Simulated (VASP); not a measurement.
# CrO₂: DFT+U ground state, by Hubbard U and LDAUTYPE

CrO₂, P-42_1m (no. 113), 6 atoms in the cell.

| Hubbard U (eV) | LDAUTYPE | Hund's J (eV) | Form of DFT+U | Gap (eV) | Largest site moment (muB) | Time (s) |
|---|---|---|---|---|---|---|
| Cr shell d, U 6.5 | 1 | 0.5 | Liechtenstein, U + J and J | 0.57 | 2.13 | 33 |
| Cr shell d, U 6 | 1 | – | Liechtenstein, J = 0 | 0.59 | 2.21 | 31 |
| Cr shell d, U 6.5 | 2 | 0.5 | Dudarev, U + J and J | 0.59 | 2.21 | 29 |
| Cr shell d, U 6 | 2 | – | Dudarev, U alone | 0.59 | 2.21 | 32 |
| Cr shell d, U 6, O shell p, U 2 | 2 | – | Dudarev, U on the anion p shell too | 0.65 | 2.22 | 33 |
| Cr shell d, U 6 | 2 | – | Dudarev, U alone, symmetry off and atoms nudged | 0.36 | 2.27 | 117 |
| Cr shell d, U 6.5 | 4 | 0.5 | type 4, U + J and J | 0.91 | 1.90 | 32 |
| – | – | – | none | 0.00 | 1.81 | 22 |

Limits: The cell is the same for all forms and was relaxed for none; total energies under different U or different forms can't be compared; one set of starting moments was run, so another spin state or magnetic order may lie lower.

## Input of the first row

INCAR:
```
SYSTEM = CrO2
PREC = Accurate
ENCUT = 520
EDIFF = 1E-6
NELM = 200
ALGO = Normal
ISMEAR = 0
SIGMA = 0.05
LREAL = .FALSE.
LASPH = .TRUE.
LMAXMIX = 4
LORBIT = 11
LWAVE = .FALSE.
LCHARG = .FALSE.
GGA = PE
ISPIN = 2
MAGMOM = 4 -4 0 0 0 0
ISIF = 2
AMIX = 0.2
BMIX = 1E-4
AMIX_MAG = 0.8
BMIX_MAG = 1E-4
LDAU = .TRUE.
LDAUTYPE = 1
LDAUL = 2 -1
LDAUU = 6.5 0
LDAUJ = 0.5 0
LDAUPRINT = 1
```

KPOINTS:
```
k-points
0
Gamma
  5 5 7
```

POSCAR:
```
CrO2
1.0
    4.4713430006      0.0000000000      0.0000000000
    0.0000000000      4.4713430006      0.0000000000
    0.0000000000      0.0000000000      2.9951760000
Cr O
2 4
Direct
    0.5000000000      0.0000000000      0.7615495000
    0.0000000000      0.5000000000      0.2384505000
    0.7982930000      0.7017070000      0.7463765000
    0.2017070000      0.2982930000      0.7463765000
    0.2982930000      0.7982930000      0.2536235000
    0.7017070000      0.2017070000      0.2536235000
```

Commands:
```
cat potpaw_PBE.64/Cr_pv/POTCAR potpaw_PBE.64/O/POTCAR > POTCAR
mpirun -np 4 vasp_std > vasp.out
```

VASP 6.6.1 took 33 s on 4 cores (Intel Xeon Platinum 8488C (Sapphire Rapids)), a shared host.
